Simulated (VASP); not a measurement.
# Na2CO3 (C2/m) in VASP: electric field gradients with r2SCAN

Aim: the electric field gradients of Na2CO3 with r2SCAN.

Everything below comes from runs of VASP 6.6.1. Logs are shortened: lines on timing, memory, paths and dates and some standing lists are left out, and cuts for length are marked.

### 1 The cell of the first run

The structure is monoclinic, space group C2/m (No. 12). Conventional cell: a = 9.177 Å, b = 5.285 Å, c = 6.285 Å, α = 90.00°, β = 95.69°, γ = 90.00°. Within 3.2 Å of Na (site symmetry 2/m) lie 6 O at 2.31 to 2.35 Å and 4 Na at 3.14 to 3.19 Å. Na (site symmetry 2/m) has 6 O at 2.39 to 2.40 Å and 2 Na at 3.14 Å and 2 C at 3.29 Å within 3.3 Å. Within 3.6 Å of Na (site symmetry m) lie 11 O at 2.59 to 3.41 Å and 5 C at 2.98 to 3.30 Å and 6 Na at 3.19 to 3.59 Å. Within 1.7 Å of C (site symmetry m) lie 3 O at 1.30 Å. O (site symmetry 1) has 1 C at 1.30 Å within 1.7 Å. O (site symmetry m) has 1 C at 1.30 Å within 1.7 Å.

### 2 Electric field gradients, r2SCAN

Contents of POSCAR:

```
Na2CO3
1.0
    4.5885330000     -2.6427160000      0.0000000000
    4.5885330000      2.6427160000      0.0000000000
   -0.6233190000      0.0000000000      6.2541710000
Na C O
4 2 6
Direct
    0.0000000000      0.0000000000      0.0000000000
    0.0000000000      0.0000000000      0.5000000000
    0.3262145000      0.3262145000      0.2286710000
    0.6737855000      0.6737855000      0.7713290000
    0.3303350000      0.3303350000      0.7548070000
    0.6696650000      0.6696650000      0.2451930000
    0.6122610000      0.1855090000      0.7396280000
    0.1855090000      0.6122610000      0.7396280000
    0.3877390000      0.8144910000      0.2603720000
    0.8144910000      0.3877390000      0.2603720000
    0.1924830000      0.1924830000      0.7883330000
    0.8075170000      0.8075170000      0.2116670000
```

Contents of INCAR.step1:

```
PREC = Accurate ; ENCUT = 520
ISMEAR = -1 ; SIGMA = 0.02
LREAL = False ; LASPH = True
NELM = 100 ; NBANDS = 48
GGA = PE ; ALGO = Normal
EDIFF = 1E-4 ; LWAVE = True
LCHARG = False
```

Contents of INCAR.step2:

```
PREC = Accurate ; ENCUT = 520
EDIFF = 1E-8 ; ISMEAR = -1
SIGMA = 0.02 ; LREAL = False
LASPH = True ; NELM = 100
ALGO = Normal ; ISIF = 2
LWAVE = False ; LCHARG = False
METAGGA = R2SCAN ; LMIXTAU = True
LEFG = True ; NBANDS = 48
ISTART = 1
```

Contents of KPOINTS:

```
Automatic mesh
0
Gamma
  5 5 4
```

Potentials or basis: VASP PAW PBE potentials, release 64 (Na_pv, C, O).

Run with:

```
> cat potpaw_PBE.64/Na_pv/POTCAR potpaw_PBE.64/C/POTCAR potpaw_PBE.64/O/POTCAR > POTCAR
> cp INCAR.step1 INCAR
> mpirun -np 1 vasp_std > vasp.out
> cp INCAR.step2 INCAR
> mpirun -np 1 vasp_std > vasp.out
```

OUTCAR:

```text
PREC = Accurate
   ENCUT = 520
   EDIFF = 1E-8
   ISMEAR = -1
   LREAL = False
   LASPH = True
   NELM = 100
   ISIF = 2
   METAGGA = R2SCAN
   ISTART = 1

 ion  position               nearest neighbor table
   1  0.000  0.000  0.000-  11 2.31  12 2.31   9 2.35  10 2.35   7 2.35   8 2.35
   2  0.000  0.000  0.500-
   3  0.326  0.326  0.229-
   4  0.674  0.674  0.771-
   5  0.330  0.330  0.755-   7 1.30   8 1.30  11 1.30
   6  0.670  0.670  0.245-   9 1.30  10 1.30  12 1.30
   7  0.612  0.186  0.740-   5 1.30   1 2.35
   8  0.186  0.612  0.740-   5 1.30   1 2.35
   9  0.388  0.814  0.260-   6 1.30   1 2.35
  10  0.814  0.388  0.260-   6 1.30   1 2.35
  11  0.192  0.192  0.788-   5 1.30   1 2.31
  12  0.808  0.808  0.212-   6 1.30   1 2.31

  LATTYP: Found a base centered monoclinic cell.
 ALAT       =     9.1770660000
 B/A-ratio  =     0.5759391945
 C/A-ratio  =     0.6848763695
 COS(beta)  =    -0.0991732004

  Lattice vectors:

 A1 = (   4.5885330000,  -2.6427160000,   0.0000000000)
 A2 = (   4.5885330000,   2.6427160000,   0.0000000000)
 A3 = (  -0.6233190000,   0.0000000000,   6.2541710000)

Analysis of symmetry for initial positions (statically):
=====================================================================
 Subroutine PRICEL returns:
 Original cell was already a primitive cell.

 Routine SETGRP: Setting up the symmetry group for a
 base centered monoclinic supercell.

 Subroutine GETGRP returns: Found  4 space group operations
 (whereof  4 operations were pure point group operations)
 out of a pool of  4 trial point group operations.

The static configuration has the point symmetry C_2h.

Analysis of symmetry for dynamics (positions and initial velocities):
=====================================================================
 Subroutine PRICEL returns:
 Original cell was already a primitive cell.

 Routine SETGRP: Setting up the symmetry group for a
 base centered monoclinic supercell.

 Subroutine GETGRP returns: Found  4 space group operations
 (whereof  4 operations were pure point group operations)
 out of a pool of  4 trial point group operations.

The dynamic configuration has the point symmetry C_2h.

 Subroutine INISYM returns: Found  4 space group operations
 (whereof  4 operations are pure point group operations),
 and found     1 'primitive' translations

----------------------------------------------------------------------------------------

                                     Primitive cell

  volume of cell :     151.6785

  direct lattice vectors                    reciprocal lattice vectors
     4.588533000 -2.642716000  0.000000000     0.108967289 -0.189199293  0.010860173
     4.588533000  2.642716000  0.000000000     0.108967289  0.189199293  0.010860173
    -0.623319000  0.000000000  6.254171000     0.000000000  0.000000000  0.159893294

  length of vectors
     5.295147113  5.295147113  6.285155644     0.218605091  0.218605091  0.159893294

  position of ions in fractional coordinates (direct lattice)
     0.000000000  0.000000000  0.000000000
     0.000000000  0.000000000  0.500000000
     0.326214500  0.326214500  0.228671000
     0.673785500  0.673785500  0.771329000
     0.330335000  0.330335000  0.754807000
     0.669665000  0.669665000  0.245193000
     0.612261000  0.185509000  0.739628000
     0.185509000  0.612261000  0.739628000
     0.387739000  0.814491000  0.260372000
     0.814491000  0.387739000  0.260372000
     0.192483000  0.192483000  0.788333000
     0.807517000  0.807517000  0.211667000

  ion indices of the primitive-cell ions
   primitive index   ion index
                 1           1
                 2           2
                 3           3
                 4           4
                 5           5
                 6           6
                 7           7
                 8           8
                 9           9
                10          10
                11          11
                12          12

----------------------------------------------------------------------------------------

 KPOINTS: Automatic mesh

Automatic generation of k-mesh.
 Grid dimensions read from file:
 generate k-points for:    5    5    4

 Generating k-lattice:

  Cartesian coordinates                     Fractional coordinates (reciprocal lattice)
[... 58 lines left out ...]
   ENCUT  =  520.0 eV  38.22 Ry    6.18 a.u.   9.85  9.85 11.69*2*pi/ulx,y,z
   NELM   =    100;   NELMIN=  2; NELMDL=  0     # of ELM steps
   EDIFF  = 0.1E-07   stopping-criterion for ELM
   LREAL  =      F    real-space projection
   EDIFFG = 0.1E-06   stopping-criterion for IOM
   NSW    =      0    number of steps for IOM
   IBRION =     -1    ionic relax: 0-MD 1-quasi-New 2-CG
   NFREE  =      0    steps in history (QN), initial steepest desc. (CG)
   ISIF   =      2    stress and relaxation
   ISYM   =      2    0-nonsym 1-usesym 2-fastsym
   POTIM  = 0.5000    time-step for ionic-motion
   TEBEG  =    0.0;   TEEND  =   0.0 temperature during run
   PSTRESS=    0.0 pullay stress
   NELECT =      72.0000    total number of electrons
   NUPDOWN=      -1.0000    fix difference up-down
   EMIN   =  10.00;   EMAX   =-10.00  energy-range for DOS
   EFERMI =   0.00;   METHOD = LEGACY
   ISMEAR =    -1;   SIGMA  =   0.02  broadening in eV -4-tet -1-fermi 0-gaus
   EFERMI_NEDOS =   21; number of points for ismear=-14 and -15
   IALGO  =     38    algorithm
   IMIX   =      4    mixing-type and parameters
     AMIX     =   0.40;   BMIX     =  1.00
     AMIX_MAG =   1.60;   BMIX_MAG =  1.00
  volume/ion in A,a.u.               =      12.64        85.30
  Fermi-wavevector in a.u.,A,eV,Ry     =   1.277059  2.413292 22.189465  1.630880
  Thomas-Fermi vector in A             =   2.409680
   LORBIT       =      0    0 simple, 1 ext, 2 COOP (PROOUT), +10 PAW based schemes
   METAGGA = R2SCAN    functional components
   LHFCALC =     F    Hartree Fock is set to
   AEXX    =    0.0000 exact exchange contribution
   IVDW    =     0    specifies the selected vdW correction
   LEPSILON=     F    determine dielectric tensor
   LRPA    =     F    only Hartree local field effects (RPA)
 non-spin polarized calculation
  energy-cutoff  :      520.00
  volume of cell :      151.68
 maximum number of plane-waves:      4106
   NGX = 19   NGY = 19   NGZ = 23

 number of electron      72.0000060 magnetization

 Free energy of the ion-electron system (eV)
  ---------------------------------------------------
  ext. energy  EPLUGINS =         0.00000000
  ---------------------------------------------------
  free energy    TOTEN  =       -92.08045524 eV

  energy without entropy =      -92.08045524  energy(sigma->0) =      -92.08045524

 E-fermi :   0.7153     XC(G=0):  -9.4824

 val. band max:        0.2859627434   @ k =   0.0000   0.0000   0.0000
 cond. band min:       4.2821100841   @ k =   0.0000   0.0000   0.0000
 fundamental gap:      3.9961473406
 Fermi energy:         0.7152972772

 k-point     1 :       0.0000    0.0000    0.0000
  band No.  band energies     occupation
      1     -23.0461      2.00000
      2     -23.0435      2.00000
      3     -22.9482      2.00000
      4     -22.9464      2.00000
      5     -22.9450      2.00000
      6     -22.9409      2.00000
[... 1213 lines left out ...]
     47      11.1559      0.00000
     48      12.0711      0.00000

 [... further k-points ...]

------------------------ aborting loop because EDIFF is reached ----------------------------------------

  FORCE on cell =-STRESS in cart. coord.  units (eV):
  Direction    XX          YY          ZZ          XY          YZ          ZX
  --------------------------------------------------------------------------------------
  -------------------------------------------------------------------------------------
  Total       -3.9578165     -4.1959317     -2.3873672      0.0000000      0.0000000     -0.1497763
  in kB      -41.8063388    -44.3215448    -25.2177129      0.0000000      0.0000000     -1.5820845
  external PRESSURE =     -37.1151988 kB  Pullay stress =       0.0000000 kB

 VOLUME and BASIS-vectors are now :
 -----------------------------------------------------------------------------
  energy-cutoff  :      520.00
  volume of cell :      151.68
      direct lattice vectors                 reciprocal lattice vectors
     4.588533000 -2.642716000  0.000000000     0.108967289 -0.189199293  0.010860173
     4.588533000  2.642716000  0.000000000     0.108967289  0.189199293  0.010860173
    -0.623319000  0.000000000  6.254171000     0.000000000  0.000000000  0.159893294

 POSITION                                       TOTAL-FORCE (eV/Angst)
 -----------------------------------------------------------------------------------
      0.00000      0.00000      0.00000        -0.000000      0.000000      0.000000
     -0.31166      0.00000      3.12709        -0.000000     -0.000000      0.000000
      2.85116      0.00000      1.43015        -0.019494      0.000000      0.051313
      5.70259      0.00000      4.82402         0.019494      0.000000     -0.051313
      2.56102      0.00000      4.72069         0.104222      0.000000     -0.023642
      5.99273      0.00000      1.53348        -0.104222      0.000000      0.023642
      3.19957     -1.12778      4.62576        -0.142701      0.306050     -0.052166
      3.19957      1.12778      4.62576        -0.142701     -0.306050     -0.052166
      5.35418      1.12778      1.62841         0.142701     -0.306050      0.052166
      5.35418     -1.12778      1.62841         0.142701      0.306050      0.052166
      1.27505      0.00000      4.93037         0.338984      0.000000      0.048108
      7.27870      0.00000      1.32380        -0.338984      0.000000     -0.048108
 -----------------------------------------------------------------------------------
    total drift:                                0.000000      0.000000     -0.000000

  FREE ENERGIE OF THE ION-ELECTRON SYSTEM (eV)
  ---------------------------------------------------
  free  energy   TOTEN  =       -92.0804552369 eV

  energy  without entropy=      -92.0804552369  energy(sigma->0) =      -92.08045524

 Electric field gradients (V/A^2)
---------------------------------------------------------------------
 ion       V_xx      V_yy      V_zz      V_xy      V_xz      V_yz
---------------------------------------------------------------------
   1       0.923     2.806    -3.728     0.000     0.236     0.000
   2       2.812     1.946    -4.757    -0.000     0.452     0.000
   3      -7.831    -9.033    16.864     0.000    -0.974    -0.000
   4      -7.831    -9.033    16.864    -0.000    -0.974    -0.000
   5     -18.381   -20.987    39.368    -0.000     9.528     0.000
   6     -18.381   -20.987    39.368    -0.000     9.528    -0.000
   7     -60.815    60.395     0.420  -103.344    11.129    16.489
   8     -60.815    60.395     0.420   103.344    11.129   -16.489
   9     -60.815    60.395     0.420  -103.344    11.129    16.489
  10     -60.815    60.395     0.420   103.344    11.129   -16.489
  11     117.315  -121.647     4.332    -0.000   -19.094     0.000
  12     117.315  -121.647     4.332     0.000   -19.094     0.000
---------------------------------------------------------------------

 Electric field gradients after diagonalization (V/A^2)
 (convention: |V_zz| > |V_xx| > |V_yy|)
----------------------------------------------------------------------
 ion       V_xx      V_yy      V_zz     asymmetry (V_yy - V_xx)/ V_zz
----------------------------------------------------------------------
   1       2.806     0.935    -3.740       0.500
   2       2.839     1.946    -4.784       0.187
   3      -9.033    -7.870    16.903       0.069
   4      -9.033    -7.870    16.903       0.069
   5     -20.987   -19.912    40.900       0.026
   6     -20.987   -19.912    40.900       0.026
   7     120.243     2.368  -122.611       0.961
   8     120.243     2.368  -122.611       0.961
   9     120.243     2.368  -122.611       0.961
  10     120.243     2.368  -122.611       0.961
  11     120.454     1.193  -121.647       0.980
  12     120.454     1.193  -121.647       0.980
----------------------------------------------------------------------

           NMR quadrupolar parameters

 Cq : quadrupolar parameter    Cq=e*Q*V_zz/h
 eta: asymmetry parameters     (V_yy - V_xx)/ V_zz
 Q  : nuclear electric quadrupole moment in mb (millibarn)
----------------------------------------------------------------------
 ion       Cq(MHz)       eta       Q (mb)
----------------------------------------------------------------------
   1      -0.009       0.500       1.000
   2      -0.012       0.187       1.000
   3       0.041       0.069       1.000
   4       0.041       0.069       1.000
   5       0.099       0.026       1.000
   6       0.099       0.026       1.000
   7      -0.296       0.961       1.000
   8      -0.296       0.961       1.000
   9      -0.296       0.961       1.000
  10      -0.296       0.961       1.000
  11      -0.294       0.980       1.000
  12      -0.294       0.980       1.000
----------------------------------------------------------------------
```

Run time: 9.4 min. Hardware: 1 thread of Intel Xeon 6975P-C (Granite Rapids), shared host; peak memory 0.39 GiB.

What came out:

```
Free energy                             : -92.0805 eV
Pressure                                : -3.7 GPa
Largest force                           : 0.342 eV/Å
Band gap on the k mesh                  : 4.00 eV
Largest electric field gradient by atom : Na -3.7, -4.8, +16.9 (each value once); C +40.9; O -122.6, -121.6 (each value once) V/Å²
```

Forces on the atoms (eV/Å):
```
Na   0.000  0.000  0.000
Na   0.000  0.000  0.000
Na  -0.019  0.000  0.051
Na   0.019  0.000 -0.051
C    0.104  0.000 -0.024
C   -0.104  0.000  0.024
O   -0.143  0.306 -0.052
O   -0.143 -0.306 -0.052
O    0.143 -0.306  0.052
O    0.143  0.306  0.052
O    0.339  0.000  0.048
O   -0.339  0.000 -0.048
```

Electric field gradients, principal values (V/Å²):
| atom | least | middle | greatest (by size) |
| --- | --- | --- | --- |
| 1 Na | 0.935 | 2.806 | -3.740 |
| 2 Na | 1.946 | 2.839 | -4.784 |
| 3 Na | -7.870 | -9.033 | 16.903 |
| 4 Na | -7.870 | -9.033 | 16.903 |
| 5 C | -19.912 | -20.987 | 40.900 |
| 6 C | -19.912 | -20.987 | 40.900 |
| 7 O | 2.368 | 120.243 | -122.611 |
| 8 O | 2.368 | 120.243 | -122.611 |
| 9 O | 2.368 | 120.243 | -122.611 |
| 10 O | 2.368 | 120.243 | -122.611 |
| 11 O | 1.193 | 120.454 | -121.647 |
| 12 O | 1.193 | 120.454 | -121.647 |

Caveat: the cell stands under tension; without QUAD_EFG the Cq values of the log hold for a quadrupole moment of 1 mb, not for the nuclei; the PAW data sets were made with another functional, which shifts forces and pressure a little. A k mesh can miss the band edges.
